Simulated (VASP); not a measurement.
The system is Cs2AgSbBr6.

```
Cs Ag Sb Br
1.0
     0.00000    5.68925    5.68925
     5.68925    0.00000    5.68925
     5.68925    5.68925    0.00000
Cs Ag Sb Br
2 1 1 6
Direct
  0.75000 0.75000 0.75000
  0.25000 0.25000 0.25000
  0.50000 0.50000 0.50000
  0.00000 0.00000 0.00000
  0.75155 0.24845 0.24845
  0.24845 0.24845 0.75155
  0.24845 0.75155 0.75155
  0.24845 0.75155 0.24845
  0.75155 0.24845 0.75155
  0.75155 0.75155 0.24845
```

The cell comes from a database or a generator and needn't be the stable form of this composition.

| Property | Result |
| --- | --- |
| Program | VASP 6.6.1 |
| Task | relaxation of cell and atoms |
| Functional | PBEsol |
| Potentials or basis | VASP PAW PBE potentials, release 64 (Cs_sv, Ag, Sb, Br) |
| Cutoff | 600 eV |
| k mesh | 4 × 4 × 4 |
| Occupations | gaussian, width 0.03 eV |
| Spin | no spin polarisation |

At the start: pressure -1.7 GPa; volume 36.83 Å³/atom.

Where does the relaxation end?

Over 7 steps the energy falls by 16.6 meV/atom and the volume is 34.04 Å³/atom (-7.6 %); space group Fm-3m (No. 225, to 0.05 Å).

Step by step:
| step | energy change (eV) | largest force (eV/Å) | pressure (GPa) | volume (Å³) |
| --- | --- | --- | --- | --- |
| 1 | 0.0000 | 0.0399 | -1.68 | 368.29 |
| 2 | -0.1364 | 0.2007 | -0.39 | 348.12 |
| 3 | -0.1432 | 0.2446 | 0.01 | 343.01 |
| 4 | -0.1578 | 0.1465 | 0.02 | 341.66 |
| 5 | -0.1656 | 0.0126 | 0.04 | 339.83 |
| 6 | -0.1656 | 0.0042 | 0.05 | 339.73 |
| 7 | -0.1657 | 0.0016 | -0.01 | 340.44 |

Final structure:
```yaml
crystal:
  lattice:
    - [0.00000, 5.54205, 5.54205]
    - [5.54205, 0.00000, 5.54205]
    - [5.54205, 5.54205, 0.00000]
  atoms:
    - { symbol: Cs, position: [0.75000, 0.75000, 0.75000] }
    - { symbol: Cs, position: [0.25000, 0.25000, 0.25000] }
    - { symbol: Ag, position: [0.50000, 0.50000, 0.50000] }
    - { symbol: Sb, position: [0.00000, 0.00000, 0.00000] }
    - { symbol: Br, position: [0.74858, 0.25142, 0.25142] }
    - { symbol: Br, position: [0.25142, 0.25142, 0.74858] }
    - { symbol: Br, position: [0.25142, 0.74858, 0.74858] }
    - { symbol: Br, position: [0.25142, 0.74858, 0.25142] }
    - { symbol: Br, position: [0.74858, 0.25142, 0.74858] }
    - { symbol: Br, position: [0.74858, 0.74858, 0.25142] }
```

Caveat: the PAW data sets were made with another functional, which shifts forces and pressure a little.

Timing: the PBEsol cell relaxation behind this (10 atoms in its input) took 6 min of wall time on 2 MPI ranks of AMD EPYC 9R45 (Zen 5). Command: `mpirun -np 2 vasp_std > vasp.out`. The host was shared with other jobs.
